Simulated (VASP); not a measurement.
# NbMoW (Fmm2) in VASP: further runs

Runs on NbMoW. Level: LDA. Tasks: single point.

Everything below comes from runs of VASP 6.6.1. Logs are shortened: lines on timing, memory, paths and dates and some standing lists are left out, and cuts for length are marked.

### 1 The cell of the first run

Symmetry: Fmm2, No. 42, orthorhombic system. The conventional cell has a = 3.143 Å, b = 4.454 Å, c = 13.338 Å, α = 90.00°, β = 90.00°, γ = 90.00°. W (site symmetry mm2) has 4 Mo at 2.65 to 3.08 Å and 6 W at 2.73 to 3.14 Å and 4 Nb at 2.77 to 3.18 Å within 3.5 Å. Within 3.5 Å of Mo (site symmetry mm2) lie 4 W at 2.65 to 3.08 Å and 6 Mo at 2.73 to 3.14 Å and 4 Nb at 2.75 to 3.17 Å. Within 3.6 Å of Nb (site symmetry mm2) lie 6 Nb at 2.73 to 3.14 Å and 4 Mo at 2.75 to 3.17 Å and 4 W at 2.77 to 3.18 Å.

### 2 Single point, LDA

Contents of INCAR:

```
SYSTEM = NbMoW
PREC = Accurate
ENCUT = 500
EDIFF = 1E-6
ISMEAR = -1
SIGMA = 0.05
LREAL = .False.
LASPH = .True.
NELM = 120
ALGO = Normal
ISIF = 2
LWAVE = .False.
LCHARG = .False.
GGA = CA
NBANDS = 28
GGA_COMPAT = .False.
```

Contents of KPOINTS:

```
Automatic mesh
0
Gamma
  10 10 10
  0 0 0
```

Contents of POSCAR:

```
NbMoW
1.0
    0.0000000000      2.2267579572      6.6691897178
    1.5715335470      0.0000000000      6.6691897178
    1.5715335470      2.2267579572      0.0000000000
W Mo Nb
1 1 1
Direct
    0.6630704200      0.6630704200      0.3369295800
    0.0032510500      0.0032510500      0.9967489500
    0.3336775400      0.3336775400      0.6663224600
```

Potentials or basis: VASP PAW LDA potentials, release 64 (W_sv, Mo_sv, Nb_sv).

Command:

```console
cat potpaw_LDA.64/W_sv/POTCAR potpaw_LDA.64/Mo_sv/POTCAR potpaw_LDA.64/Nb_sv/POTCAR > POTCAR
mpirun -np 1 vasp_std > vasp.out
```

OUTCAR:

```text
SYSTEM = NbMoW
   PREC = Accurate
   ENCUT = 500
   EDIFF = 1E-6
   ISMEAR = -1
   LREAL = .False.
   LASPH = .True.
   NELM = 120
   ISIF = 2
   GGA = CA

 ion  position               nearest neighbor table
   1  0.663  0.663  0.337-   2 2.65   2 2.65   3 2.77   3 2.77   2 3.08   2 3.08   3 3.18   3 3.18

   2  0.003  0.003  0.997-   1 2.65   1 2.65   3 2.75   3 2.75   1 3.08   1 3.08   3 3.17   3 3.17

   3  0.334  0.334  0.666-   2 2.75   2 2.75   1 2.77   1 2.77   2 3.17   2 3.17   1 3.18   1 3.18

  LATTYP: Found a face centered orthorhombic cell.
 ALAT       =     3.1430670940
 B/A-ratio  =     1.4169331361
 C/A-ratio  =     4.2437463270

  Lattice vectors:

 A1 = (   0.0000000000,   2.2267579572,   6.6691897178)
 A2 = (   1.5715335470,   0.0000000000,   6.6691897178)
 A3 = (   1.5715335470,   2.2267579572,   0.0000000000)

Analysis of symmetry for initial positions (statically):
=====================================================================
 Subroutine PRICEL returns:
 Original cell was already a primitive cell.

 Routine SETGRP: Setting up the symmetry group for a
 face centered orthorhombic supercell.

 Subroutine GETGRP returns: Found  4 space group operations
 (whereof  4 operations were pure point group operations)
 out of a pool of  8 trial point group operations.

The static configuration has the point symmetry C_2v.

Analysis of symmetry for dynamics (positions and initial velocities):
=====================================================================
 Subroutine PRICEL returns:
 Original cell was already a primitive cell.

 Routine SETGRP: Setting up the symmetry group for a
 face centered orthorhombic supercell.

 Subroutine GETGRP returns: Found  4 space group operations
 (whereof  4 operations were pure point group operations)
 out of a pool of  8 trial point group operations.

The dynamic configuration has the point symmetry C_2v.

 Subroutine INISYM returns: Found  4 space group operations
 (whereof  4 operations are pure point group operations),
 and found     1 'primitive' translations

----------------------------------------------------------------------------------------

                                     Primitive cell

  volume of cell :      46.6767

  direct lattice vectors                    reciprocal lattice vectors
     0.000000000  2.226757957  6.669189718    -0.318160564  0.224541692  0.074971626
     1.571533547  0.000000000  6.669189718     0.318160564 -0.224541692  0.074971626
     1.571533547  2.226757957  0.000000000     0.318160564  0.224541692 -0.074971626

  length of vectors
     7.031112465  6.851847136  2.725466692     0.396567599  0.396567599  0.396567599

  position of ions in fractional coordinates (direct lattice)
     0.663070420  0.663070420  0.336929580
     0.003251050  0.003251050  0.996748950
     0.333677540  0.333677540  0.666322460

  ion indices of the primitive-cell ions
   primitive index   ion index
                 1           1
                 2           2
                 3           3

----------------------------------------------------------------------------------------

 KPOINTS: Automatic mesh

Automatic generation of k-mesh.
 Grid dimensions read from file:
 generate k-points for:   10   10   10

 Generating k-lattice:

  Cartesian coordinates                     Fractional coordinates (reciprocal lattice)
    -0.031816056  0.022454169  0.007497163     0.100000000  0.000000000  0.000000000
     0.031816056 -0.022454169  0.007497163     0.000000000  0.100000000 -0.000000000
     0.031816056  0.022454169 -0.007497163     0.000000000 -0.000000000  0.100000000

  Length of vectors
     0.039656760  0.039656760  0.039656760

  Shift w.r.t. Gamma in fractional coordinates (k-lattice)
     0.000000000  0.000000000  0.000000000

 Subroutine IBZKPT returns following result:
 ===========================================

 Found    171 irreducible k-points:

 Following reciprocal coordinates:
            Coordinates               Weight
  0.000000  0.000000  0.000000      1.000000
  0.100000  0.000000  0.000000      8.000000
  0.200000  0.000000  0.000000      8.000000
  0.300000  0.000000  0.000000      8.000000
  0.400000 -0.000000 -0.000000      8.000000
  0.500000 -0.000000 -0.000000      4.000000
[... 16 lines left out ...]
  0.300000  0.300000  0.000000      2.000000
  0.400000  0.300000 -0.000000      8.000000
 [... further k-points ...]
   k-points           NKPTS =    171   k-points in BZ     NKDIM =    171   number of bands    NBANDS=     28
   number of dos      NEDOS =    301   number of ions     NIONS =      3
   total plane-waves  NPLWV =  54000
   dimension x,y,z NGX =    54 NGY =   50 NGZ =   20
   dimension x,y,z NGXF=   108 NGYF=  100 NGZF=   40
   ions per type =               1   1   1
   NGX,Y,Z   is equivalent  to a cutoff of  12.77, 12.13, 12.20 a.u.
   NGXF,Y,Z  is equivalent  to a cutoff of  25.54, 24.26, 24.40 a.u.
 SYSTEM =  NbMoW
   PREC   = accura    normal or accurate (medium, high low for compatibility)
   ISTART =      0    job   : 0-new  1-cont  2-samecut
   ICHARG =      2    charge: 1-file 2-atom 10-const
   ISPIN  =      1    spin polarized calculation?
   LNONCOLLINEAR =      F non collinear calculations
   LSORBIT =      F    spin-orbit coupling
   LASPH  =      T    aspherical Exc in radial PAW
   ENCUT  =  500.0 eV  36.75 Ry    6.06 a.u.  12.82 12.49  4.97*2*pi/ulx,y,z
   NELM   =    120;   NELMIN=  2; NELMDL= -5     # of ELM steps
   EDIFF  = 0.1E-05   stopping-criterion for ELM
   LREAL  =      F    real-space projection
   EDIFFG = 0.1E-04   stopping-criterion for IOM
   NSW    =      0    number of steps for IOM
   IBRION =     -1    ionic relax: 0-MD 1-quasi-New 2-CG
   NFREE  =      0    steps in history (QN), initial steepest desc. (CG)
   ISIF   =      2    stress and relaxation
   ISYM   =      2    0-nonsym 1-usesym 2-fastsym
   POTIM  = 0.5000    time-step for ionic-motion
   TEBEG  =    0.0;   TEEND  =   0.0 temperature during run
   PSTRESS=    0.0 pullay stress
   NELECT =      41.0000    total number of electrons
   NUPDOWN=      -1.0000    fix difference up-down
   EMIN   =  10.00;   EMAX   =-10.00  energy-range for DOS
   EFERMI =   0.00;   METHOD = LEGACY
   ISMEAR =    -1;   SIGMA  =   0.05  broadening in eV -4-tet -1-fermi 0-gaus
   EFERMI_NEDOS =   21; number of points for ismear=-14 and -15
   IALGO  =     38    algorithm
   IMIX   =      4    mixing-type and parameters
     AMIX     =   0.40;   BMIX     =  1.00
     AMIX_MAG =   1.60;   BMIX_MAG =  1.00
  volume/ion in A,a.u.               =      15.56       105.00
  Fermi-wavevector in a.u.,A,eV,Ry     =   1.567844  2.962796 33.444958  2.458135
  Thomas-Fermi vector in A             =   2.669964
   LORBIT       =      0    0 simple, 1 ext, 2 COOP (PROOUT), +10 PAW based schemes
   GGA     = CA    functional components
   LHFCALC =     F    Hartree Fock is set to
   AEXX    =    0.0000 exact exchange contribution
   IVDW    =     0    specifies the selected vdW correction
   LEPSILON=     F    determine dielectric tensor
   LRPA    =     F    only Hartree local field effects (RPA)
 non-spin polarized calculation
  energy-cutoff  :      500.00
  volume of cell :       46.68
 maximum number of plane-waves:      1208
 NGX is ok and might be reduce to    54
   NGX = 25   NGY = 25   NGZ =  9

 number of electron      41.0000001 magnetization

 Free energy of the ion-electron system (eV)
  ---------------------------------------------------
  ext. energy  EPLUGINS =         0.00000000
  ---------------------------------------------------
  free energy    TOTEN  =       -37.70771563 eV

  energy without entropy =      -37.69731508  energy(sigma->0) =      -37.70251535

 E-fermi :  12.2610     XC(G=0): -13.6813

 val. band max:       12.2575937712   @ k =   0.0000   0.0000   0.0000
 cond. band min:      12.2778268265   @ k =  -0.1000   0.3000   0.2000
 fundamental gap:      0.0202330552
 Fermi energy:        12.2609844544

 k-point     1 :       0.0000    0.0000    0.0000
  band No.  band energies     occupation
      1     -60.9658      2.00000
      2     -48.1508      2.00000
      3     -41.7505      2.00000
      4     -25.5952      2.00000
      5     -25.0824      2.00000
      6     -24.8340      2.00000
[... 20 lines left out ...]
     27      15.5606      0.00000
     28      15.9184      0.00000

 k-point     2 :       0.1000    0.0000    0.0000
  band No.  band energies     occupation
      1     -60.9586      2.00000
      2     -48.1375      2.00000
      3     -41.7300      2.00000
      4     -25.5817      2.00000
      5     -25.1452      2.00000
      6     -24.8821      2.00000
[... 20 lines left out ...]
     27      15.6599      0.00000
     28      16.2397      0.00000

 k-point     3 :       0.2000    0.0000    0.0000
  band No.  band energies     occupation
      1     -60.9397      2.00000
      2     -48.1026      2.00000
      3     -41.6757      2.00000
      4     -25.5464      2.00000
      5     -25.3673      2.00000
      6     -24.9415      2.00000
[... 20 lines left out ...]
     27      15.8436      0.00000
     28      16.2799      0.00000

 k-point     4 :       0.3000    0.0000    0.0000
  band No.  band energies     occupation
      1     -60.9163      2.00000
      2     -48.0590      2.00000
      3     -41.6077      2.00000
      4     -25.6716      2.00000
      5     -25.5010      2.00000
      6     -24.9724      2.00000
[... 578 lines left out ...]
     27      16.7325      0.00000
     28      17.2856      0.00000

 k-point    23 :       0.3000    0.3000    0.0000
  band No.  band energies     occupation
      1     -60.9658      2.00000
      2     -48.1508      2.00000
      3     -41.7504      2.00000
      4     -25.6004      2.00000
      5     -25.0825      2.00000
      6     -24.8340      2.00000
[... 20 lines left out ...]
     27      15.1705      0.00000
     28      15.5108      0.00000

 k-point    24 :       0.4000    0.3000   -0.0000
  band No.  band energies     occupation
      1     -60.9586      2.00000
      2     -48.1375      2.00000
      3     -41.7299      2.00000
      4     -25.5865      2.00000
      5     -25.1447      2.00000
      6     -24.8821      2.00000
[... 20 lines left out ...]
     27      15.2786      0.00000
     28      15.5260      0.00000

 [... further k-points ...]

------------------------ aborting loop because EDIFF is reached ----------------------------------------

  FORCE on cell =-STRESS in cart. coord.  units (eV):
  Direction    XX          YY          ZZ          XY          YZ          ZX
  --------------------------------------------------------------------------------------
  -------------------------------------------------------------------------------------
  Total        1.4282527      1.4289564      1.4967274      0.0000000      0.0000000      0.0000000
  in kB       49.0248076     49.0489626     51.3752048      0.0000000      0.0000000      0.0000000
  external PRESSURE =      49.8163250 kB  Pullay stress =       0.0000000 kB

 VOLUME and BASIS-vectors are now :
 -----------------------------------------------------------------------------
  energy-cutoff  :      500.00
  volume of cell :       46.68
      direct lattice vectors                 reciprocal lattice vectors
     0.000000000  2.226757957  6.669189718    -0.318160564  0.224541692  0.074971626
     1.571533547  0.000000000  6.669189718     0.318160564 -0.224541692  0.074971626
     1.571533547  2.226757957  0.000000000     0.318160564  0.224541692 -0.074971626

 POSITION                                       TOTAL-FORCE (eV/Angst)
 -----------------------------------------------------------------------------------
      1.57153      2.22676      8.84428         0.000000      0.000000      0.368952
      1.57153      2.22676      0.04336         0.000000      0.000000     -0.402420
      1.57153      2.22676      4.45072         0.000000      0.000000      0.033468
 -----------------------------------------------------------------------------------
    total drift:                               -0.000013     -0.000009      0.000426

  FREE ENERGIE OF THE ION-ELECTRON SYSTEM (eV)
  ---------------------------------------------------
  free  energy   TOTEN  =       -37.7077156295 eV

  energy  without entropy=      -37.6973150797  energy(sigma->0) =      -37.70251535
```

Run time: 8.5 min. Hardware: 1 thread of Intel Xeon 8259CL, shared host; peak memory 0.36 GiB.

What came out:

```yaml
Free_energy: -37.7077 eV
Pressure: 5.0 GPa
Largest_force: 0.402 eV/Å
Band_gap_on_the_k_mesh: zero (an odd number of electrons rules out a gap without spin polarisation)
```

Forces in eV/Å, atoms in the order of the input:
```
W    0.000  0.000  0.369
Mo   0.000  0.000 -0.402
Nb   0.000  0.000  0.033
```

Levels at points of the mesh, in eV from the Fermi level:
```
           k point  band 17  band 18  band 19  band 20  band 21  band 22  band 23  band 24  band 25  band 26
(0.00, 0.00, 0.00)    -2.11    -0.79    -0.68    -0.50    -0.49     0.00     1.94     2.09     2.49     2.93
(0.50, 0.00, 0.00)    -2.82    -2.29    -0.55    -0.31     1.82     2.14     2.40     2.81     3.40     3.72
(0.50, 0.50, 0.00)    -1.54    -1.01    -0.90    -0.76    -0.06     1.22     1.46     2.06     2.11     2.14
(0.50, 0.00, 0.50)    -3.87    -3.01     1.85     1.97     2.03     2.20     2.48     3.03     3.52     4.65
(0.00, 0.50, 0.50)    -2.14    -1.41    -1.20    -1.08     0.85     1.25     4.64     5.49     5.55     6.16
```

Caveat: the cell stands under pressure; spin-orbit coupling is left out, which moves the levels of the heavy elements.

### 3 Single point, LDA

This run uses another cell than the first one, of 15.89 Å³/atom.

INCAR: that of step 2 with these lines changed.

```diff
@@ -13,3 +13,2 @@
 LCHARG = .False.
-GGA = CA
 NBANDS = 28
```

KPOINTS is that of step 2.

Contents of POSCAR:

```
NbMoW
1.0
    0.0000000000      2.2424398680      6.7161573900
    1.5826010493      0.0000000000      6.7161573900
    1.5826010493      2.2424398680      0.0000000000
W Mo Nb
1 1 1
Direct
    0.6630704200      0.6630704200      0.3369295800
    0.0032510500      0.0032510500      0.9967489500
    0.3336775400      0.3336775400      0.6663224600
```

Potentials or basis: VASP PAW LDA potentials, release 64 (W_sv, Mo_sv, Nb_sv).

Command:

```console
cat potpaw_LDA.64/W_sv/POTCAR potpaw_LDA.64/Mo_sv/POTCAR potpaw_LDA.64/Nb_sv/POTCAR > POTCAR
mpirun -np 1 vasp_std > vasp.out
```

Run time: 8.3 min. Hardware: 1 thread of Intel Xeon 8259CL, shared host; peak memory 0.36 GiB.

It converged, with:

```yaml
Free_energy: -37.7210 eV
Pressure: -1.0 GPa
Largest_force: 0.312 eV/Å
Band_gap_on_the_k_mesh: zero (an odd number of electrons rules out a gap without spin polarisation)
```

Forces in eV/Å, atoms in the order of the input:
```
W    0.000  0.000  0.301
Mo   0.000  0.000 -0.312
Nb   0.000  0.000  0.012
```

Stress tensor (GPa, compression positive):
```
-1.03  0.00  0.00
 0.00 -0.99  0.00
 0.00  0.00 -0.84
```

Levels at points of the mesh, in eV from the Fermi level:
```tsv
k point	band 17	band 18	band 19	band 20	band 21	band 22	band 23	band 24	band 25	band 26
(0.00, 0.00, 0.00)	-2.02	-0.74	-0.64	-0.52	-0.45	-0.02	1.90	2.06	2.45	2.88
(0.50, 0.00, 0.00)	-2.73	-2.21	-0.55	-0.32	1.78	2.05	2.35	2.75	3.32	3.64
(0.50, 0.50, 0.00)	-1.48	-0.97	-0.85	-0.71	-0.04	1.22	1.45	2.03	2.04	2.10
(0.50, 0.00, 0.50)	-3.75	-2.91	1.82	1.93	1.94	2.17	2.43	2.97	3.45	4.53
(0.00, 0.50, 0.50)	-2.06	-1.38	-1.17	-1.02	0.85	1.25	4.52	5.36	5.41	6.00
```

Caveat: spin-orbit coupling is left out, which moves the levels of the heavy elements.

The gap in the log of VASP goes by the Fermi energy; the results here count the filled bands.